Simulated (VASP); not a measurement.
**FePSe3 with r2SCAN: from relaxation to properties**

Aim: relax FePSe3 with r2SCAN, compute its properties on that cell and hold them against experiment. The steps: relaxing cell and atoms (r2SCAN), second relaxation, density, ELF and potential (r2SCAN), bands along the symmetry lines (r2SCAN), density of states (r2SCAN) and vibrations at Γ (r2SCAN). The start is a computed cell from the Materials Project.

Main program and level: VASP 6.6.1; r2SCAN, spin-polarised from a ferromagnetic start; plane waves and PAW (Fe, P, Se).

**What experiment says.**

“Insulator-metal-superconductor transition in medium-entropy van der Waals compound MEPSe3 (ME=Fe, Mn, Cd, and In) under high pressures” (2022, arxiv:2207.08589) reports for FePSe3, trigonal layered MPX3, by powder XRD, Rietveld (CVT-grown crystals, 300 K): lattice constant a (a, hexagonal setting, undoped end member) 6.26 Å [endpoint of a range quoted for the four-sample series]; lattice constant c (c, hexagonal setting, undoped end member) 19.8 Å [endpoint of a range quoted for the four-sample series, given to only 0.1 Å].

## 1. Set-up

Before any relaxation, the start is as follows. The structure is trigonal, space group R-3 (No. 148). Conventional cell: a = 6.166 Å, b = 6.166 Å, c = 19.038 Å, α = 90.00°, β = 90.00°, γ = 120.00°. Nearest to Fe lie 6 Se at 2.40 to 2.41 Å. P has 1 P at 2.17 Å and 3 Se at 2.35 Å nearest. Nearest to Se lie 1 P at 2.35 Å and 2 Fe at 2.40 to 2.41 Å. Farther neighbours and most contacts between anions are not listed.

Coordinates:

```xyz
10
Lattice="3.0831 1.7800 6.3461 -3.0831 1.7800 6.3461 0.0000 -3.5601 6.3461" Properties=species:S:1:pos:R:3 pbc="T T T"
Fe    0.0000    0.0000    3.1319
Fe    0.0000    0.0000   15.9063
P     0.0000    0.0000    8.4335
P     0.0000    0.0000   10.6047
Se    2.3211   -0.0309    8.0927
Se   -1.1873   -1.9946    8.0927
Se   -1.1337    2.0256    8.0927
Se   -2.3211    0.0309   10.9455
Se    1.1873    1.9946   10.9455
Se    1.1337   -2.0256   10.9455
```

## 2. Relaxing cell and atoms (r2SCAN)

Properties are meant for the cell that this level of theory prefers, so cell and atoms are relaxed first (ISIF = 3) until forces and stress are small; EDIFFG sets the threshold. r2SCAN adds the kinetic-energy density, costs more than a GGA and is run with LASPH.

Input file INCAR:

```
SYSTEM = FePSe3
PREC = Accurate
ENCUT = 400
EDIFF = 1E-06
NELM = 100
ISMEAR = 0
SIGMA = 0.05
LREAL = .FALSE.
ALGO = Normal
METAGGA = R2SCAN
LASPH = .TRUE.
NBANDS = 50
ISPIN = 2
MAGMOM = 3 3 0 0 0 0 0 0 0 0
LMAXMIX = 4
LORBIT = 11
LWAVE = .FALSE.
LCHARG = .FALSE.
KPAR = 8
IBRION = 2
NSW = 60
ISIF = 3
EDIFFG = -0.01
```

Input file POSCAR:

```
FePSe3
1.0
    3.0830958200      1.7800262016      6.3460730530
   -3.0830958200      1.7800262016      6.3460730530
    0.0000000000     -3.5600524032      6.3460730530
Fe P Se
2 2 6
Direct
    0.1645080000      0.1645080000      0.1645080000
    0.8354920000      0.8354920000      0.8354920000
    0.4429760000      0.4429760000      0.4429760000
    0.5570240000      0.5570240000      0.5570240000
    0.7986000000      0.0457630000      0.4308700000
    0.0457630000      0.4308700000      0.7986000000
    0.4308700000      0.7986000000      0.0457630000
    0.2014000000      0.9542370000      0.5691300000
    0.9542370000      0.5691300000      0.2014000000
    0.5691300000      0.2014000000      0.9542370000
```

Input file KPOINTS:

```
Automatic mesh
0
Gamma
5 5 5
0 0 0
```

The projector-augmented-wave data sets are Fe, P and Se (PBE family, release 64).

Command:

```console
> mpirun -np 8 vasp_std
```

The log of the run:

```text
[banner, memory and clock lines left out]
running    8 mpi-ranks, on    1 nodes
 distrk:  each k-point on    1 cores,    8 groups
 distr:  one band on    1 cores,    1 groups

 POSCAR found type information on POSCAR FeP Se
 POSCAR found :  3 types and      10 ions
|                                                                             |
|           W    W    AA    RRRRR   N    N  II  N    N   GGGG   !!!           |
|           W    W   A  A   R    R  NN   N  II  NN   N  G    G  !!!           |
|           W    W  A    A  R    R  N N  N  II  N N  N  G       !!!           |
|           W WW W  AAAAAA  RRRRR   N  N N  II  N  N N  G  GGG   !            |
|           WW  WW  A    A  R   R   N   NN  II  N   NN  G    G                |
|           W    W  A    A  R    R  N    N  II  N    N   GGGG   !!!           |
|                                                                             |
|     For optimal performance we recommend to set                             |
|       NCORE = 2 up to number-of-cores-per-socket                            |
|     NCORE specifies how many cores store one orbital (NPAR=cpu/NCORE).      |
|     This setting can greatly improve the performance of VASP for DFT.       |
|     The default, NCORE=1 might be grossly inefficient on modern             |
|     multi-core architectures or massively parallel machines. Do your        |
|     Unfortunately you need to use the default for GW and RPA                |
|     calculations (for HF NCORE is supported but not extensively tested      |
|     yet).                                                                   |
|                                                                             |

|                                                                             |
|               ----> ADVICE to this user running VASP <----                  |
|                                                                             |
|     You enforced a specific xc type in the INCAR file but a different       |
|     [... a line on the potential file left out ...]
|     I HOPE YOU KNOW WHAT YOU ARE DOING!                                     |
|                                                                             |

 LDA part: xc-table for (None), standard interpolation
 POSCAR, INCAR and KPOINTS ok, starting setup
 FFT: planning ... GRIDC
 FFT: planning ... GRID_SOFT
 FFT: planning ... GRID
 WAVECAR not read
 entering main loop
       N       E                     dE             d eps       ncg     rms          rms(c)
DAV:   1     0.326333695647E+03    0.32633E+03   -0.21197E+04  4600   0.938E+02
DAV:   2    -0.970265672091E+02   -0.42336E+03   -0.39369E+03  4792   0.239E+02
DAV:   3    -0.146094311820E+03   -0.49068E+02   -0.46184E+02  5974   0.933E+01
DAV:   4    -0.148066170126E+03   -0.19719E+01   -0.19480E+01  5568   0.209E+01
DAV:   5    -0.148133160103E+03   -0.66990E-01   -0.66894E-01  6080   0.351E+00    0.299E+01
DAV:   6    -0.176908722202E+03   -0.28776E+02   -0.21862E+02  6134   0.138E+02    0.830E+01
DAV:   7    -0.135243304489E+03    0.41665E+02   -0.48852E+01  5852   0.104E+02    0.251E+01
DAV:   8    -0.132402004453E+03    0.28413E+01   -0.14634E+01  6920   0.438E+01    0.789E+00
DAV:   9    -0.133449799331E+03   -0.10478E+01   -0.51982E+00  6820   0.115E+01    0.598E+00
DAV:  10    -0.133380243887E+03    0.69555E-01   -0.34327E-01  6628   0.574E+00    0.313E+00
DAV:  11    -0.133402356431E+03   -0.22113E-01   -0.92113E-02  6804   0.266E+00    0.160E+00
DAV:  12    -0.133440323714E+03   -0.37967E-01   -0.50725E-02  6862   0.168E+00    0.992E-01
DAV:  13    -0.133456754819E+03   -0.16431E-01   -0.14193E-02  6982   0.115E+00    0.587E-01
DAV:  14    -0.133461171987E+03   -0.44172E-02   -0.50199E-03  6724   0.673E-01    0.540E-01
DAV:  15    -0.133463868081E+03   -0.26961E-02   -0.29233E-03  6688   0.484E-01    0.391E-01
DAV:  16    -0.133465633787E+03   -0.17657E-02   -0.29782E-03  6750   0.486E-01    0.232E-01
DAV:  17    -0.133466001635E+03   -0.36785E-03   -0.10893E-03  6648   0.196E-01    0.136E-01
DAV:  18    -0.133466101218E+03   -0.99583E-04   -0.19824E-04  6448   0.973E-02    0.679E-02
DAV:  19    -0.133466115108E+03   -0.13889E-04   -0.28611E-05  6750   0.401E-02    0.353E-02
DAV:  20    -0.133466118709E+03   -0.36015E-05   -0.41474E-06  5350   0.193E-02    0.182E-02
DAV:  21    -0.133466118883E+03   -0.17334E-06   -0.14827E-06  3328   0.121E-02
   1 F= -.13346612E+03 E0= -.13346361E+03  d E =-.133466E+03  mag=     3.0775
 curvature:   0.00 expect dE= 0.000E+00 dE for cont linesearch  0.000E+00
 trial: gam= 0.00000 g(F)=  0.146E+00 g(S)=  0.220E+00 ort = 0.000E+00 (trialstep = 0.100E+01)
 search vector abs. value=  0.366E+00
 bond charge predicted
       N       E                     dE             d eps       ncg     rms          rms(c)
DAV:   1    -0.134473212726E+03   -0.10071E+01   -0.22390E+01  5878   0.348E+01    0.107E+01
DAV:   2    -0.138932339432E+03   -0.44591E+01   -0.20648E+01  5870   0.601E+01    0.246E+01
DAV:   3    -0.133293852390E+03    0.56385E+01   -0.17037E+01  6188   0.325E+01    0.401E+00
DAV:   4    -0.133607299262E+03   -0.31345E+00   -0.56925E-01  6392   0.598E+00    0.185E+00
DAV:   5    -0.133587086356E+03    0.20213E-01   -0.62674E-02  6668   0.167E+00    0.787E-01
DAV:   6    -0.133586100802E+03    0.98555E-03   -0.94366E-03  6530   0.754E-01    0.424E-01
DAV:   7    -0.133586326972E+03   -0.22617E-03   -0.12814E-03  6344   0.238E-01    0.268E-01
DAV:   8    -0.133586445557E+03   -0.11858E-03   -0.59615E-04  6152   0.135E-01    0.106E-01
DAV:   9    -0.133586478080E+03   -0.32524E-04   -0.16354E-04  6230   0.809E-02    0.636E-02
DAV:  10    -0.133586494442E+03   -0.16362E-04   -0.62665E-05  6172   0.488E-02    0.270E-02
DAV:  11    -0.133586494101E+03    0.34192E-06   -0.19363E-05  6934   0.349E-02    0.951E-03
DAV:  12    -0.133586495832E+03   -0.17319E-05   -0.29224E-06  4786   0.794E-03    0.443E-03
DAV:  13    -0.133586496291E+03   -0.45876E-06   -0.23491E-07  2598   0.416E-03
   2 F= -.13358650E+03 E0= -.13358242E+03  d E =-.120377E+00  mag=     3.6521
[... from here on, the cycles between the ionic steps are left out ...]
   3 F= -.13360055E+03 E0= -.13359676E+03  d E =-.134427E+00  mag=     3.5451
   4 F= -.13373948E+03 E0= -.13373700E+03  d E =-.138937E+00  mag=     4.0000
   5 F= -.13385570E+03 E0= -.13385331E+03  d E =-.255150E+00  mag=     4.0130
   6 F= -.13438575E+03 E0= -.13438079E+03  d E =-.785205E+00  mag=     7.8932
   7 F= -.13385106E+03 E0= -.13385046E+03  d E =-.250517E+00  mag=     8.0000
   8 F= -.13446637E+03 E0= -.13446355E+03  d E =-.865822E+00  mag=     7.9957
   9 F= -.13447141E+03 E0= -.13446896E+03  d E =-.870861E+00  mag=     7.9989
  10 F= -.13449011E+03 E0= -.13448785E+03  d E =-.187059E-01  mag=     7.9997
  11 F= -.13452374E+03 E0= -.13452193E+03  d E =-.523279E-01  mag=     8.0000
  12 F= -.13452764E+03 E0= -.13452603E+03  d E =-.562318E-01  mag=     8.0000
  13 F= -.13457247E+03 E0= -.13457086E+03  d E =-.448346E-01  mag=     8.0000
  14 F= -.13468993E+03 E0= -.13468829E+03  d E =-.162290E+00  mag=     8.0000
  15 F= -.13484889E+03 E0= -.13484718E+03  d E =-.321253E+00  mag=     8.0000
  16 F= -.13487063E+03 E0= -.13486872E+03  d E =-.342996E+00  mag=     8.0000
  17 F= -.13490925E+03 E0= -.13490743E+03  d E =-.381607E+00  mag=     8.0000
  18 F= -.13492430E+03 E0= -.13492246E+03  d E =-.150516E-01  mag=     8.0000
  19 F= -.13495356E+03 E0= -.13495168E+03  d E =-.443101E-01  mag=     8.0000
  20 F= -.13493035E+03 E0= -.13492835E+03  d E =-.211008E-01  mag=     8.0000
  21 F= -.13495872E+03 E0= -.13495681E+03  d E =-.494728E-01  mag=     8.0000
  22 F= -.13496386E+03 E0= -.13496195E+03  d E =-.514589E-02  mag=     8.0000
  23 F= -.13496823E+03 E0= -.13496629E+03  d E =-.951104E-02  mag=     8.0000
  24 F= -.13496827E+03 E0= -.13496633E+03  d E =-.955575E-02  mag=     8.0000
  25 F= -.13497067E+03 E0= -.13496866E+03  d E =-.239403E-02  mag=     8.0000
  26 F= -.13497151E+03 E0= -.13496935E+03  d E =-.323305E-02  mag=     8.0000
  27 F= -.13497187E+03 E0= -.13496976E+03  d E =-.359461E-02  mag=     8.0000
  28 F= -.13497239E+03 E0= -.13497025E+03  d E =-.518811E-03  mag=     8.0000
  29 F= -.13497256E+03 E0= -.13497041E+03  d E =-.696197E-03  mag=     8.0000
  30 F= -.13497259E+03 E0= -.13497043E+03  d E =-.723091E-03  mag=     8.0000
  31 F= -.13497258E+03 E0= -.13497041E+03  d E =-.713871E-03  mag=     8.0000
  32 F= -.13497259E+03 E0= -.13497043E+03  d E =-.724917E-03  mag=     8.0000
  33 F= -.13497260E+03 E0= -.13497043E+03  d E =-.726747E-03  mag=     8.0000
  34 F= -.13497279E+03 E0= -.13497061E+03  d E =-.191805E-03  mag=     8.0000
  35 F= -.13497288E+03 E0= -.13497069E+03  d E =-.285343E-03  mag=     8.0000
  36 F= -.13497289E+03 E0= -.13497070E+03  d E =-.292279E-03  mag=     8.0000
  37 F= -.13497296E+03 E0= -.13497077E+03  d E =-.714992E-04  mag=     8.0000
  38 F= -.13497295E+03 E0= -.13497075E+03  d E =-.644700E-04  mag=     8.0000
  39 F= -.13497296E+03 E0= -.13497076E+03  d E =-.713511E-04  mag=     8.0000
  40 F= -.13497296E+03 E0= -.13497077E+03  d E =-.715509E-04  mag=     8.0000
  41 F= -.13497303E+03 E0= -.13497084E+03  d E =-.716920E-04  mag=     8.0000
 ZBRENT: can't locate minimum, use default step
 trial-energy change:   -0.000072  1 .order   -0.000074   -0.000072   -0.000076
 step:   3.3681(harm=  3.3681)  dis= 0.00383  next Energy=  -134.973278 (dE=-0.319E-03)
 bond charge predicted
       N       E                     dE             d eps       ncg     rms          rms(c)
DAV:   1    -0.134971643709E+03    0.13874E-02   -0.89409E-02  4614   0.110E+00    0.249E-01
DAV:   2    -0.134972944061E+03   -0.13004E-02   -0.40456E-03  6242   0.404E-01    0.135E-01
DAV:   3    -0.134973167347E+03   -0.22329E-03   -0.35272E-04  6582   0.210E-01    0.594E-02
DAV:   4    -0.134973160699E+03    0.66477E-05   -0.45654E-05  6668   0.519E-02    0.266E-02
DAV:   5    -0.134973156733E+03    0.39663E-05   -0.25555E-05  5358   0.212E-02    0.112E-02
DAV:   6    -0.134973156142E+03    0.59121E-06   -0.40050E-06  5416   0.937E-03
  42 F= -.13497316E+03 E0= -.13497099E+03  d E =-.196956E-03  mag=     8.0000
 curvature:  -4.78 expect dE=-0.272E-03 dE for cont linesearch -0.242E-04
 trial: gam= 0.00000 g(F)=  0.170E-04 g(S)=  0.399E-04 ort = 0.284E-04 (trialstep = 0.135E+01)
 search vector abs. value=  0.569E-04
 reached required accuracy - stopping structural energy minimisation
```

The job ended after 74 min (8 MPI ranks of Intel Xeon 6975P-C (Granite Rapids), shared host; peak memory 5.2 GiB; 8.6 h of CPU time).

Lines that name or quote the potential files are left out of all logs, and their timing lines are given in words.

(Part 1 of 6 ends here.)

[Lines on the potential files, build, host, timing and source positions are cut from VASP's logs without a mark.]

[Logs are printed without paths, hosts, clocks, repeated set-up lines and the standing remarks that a program may print on its own settings, such as how far it seeks lower states.]

[Hosts, paths, dates, database ids (printed as entryN), source tags and the programs' standing remarks are cut or masked in the printed files.]

[A measured line is paired with the nearest computed mode of its activity, which favours agreement.]

[In band tables of VASP the shares of atoms and orbitals are scaled to a sum of 1 inside the atoms' spheres.]
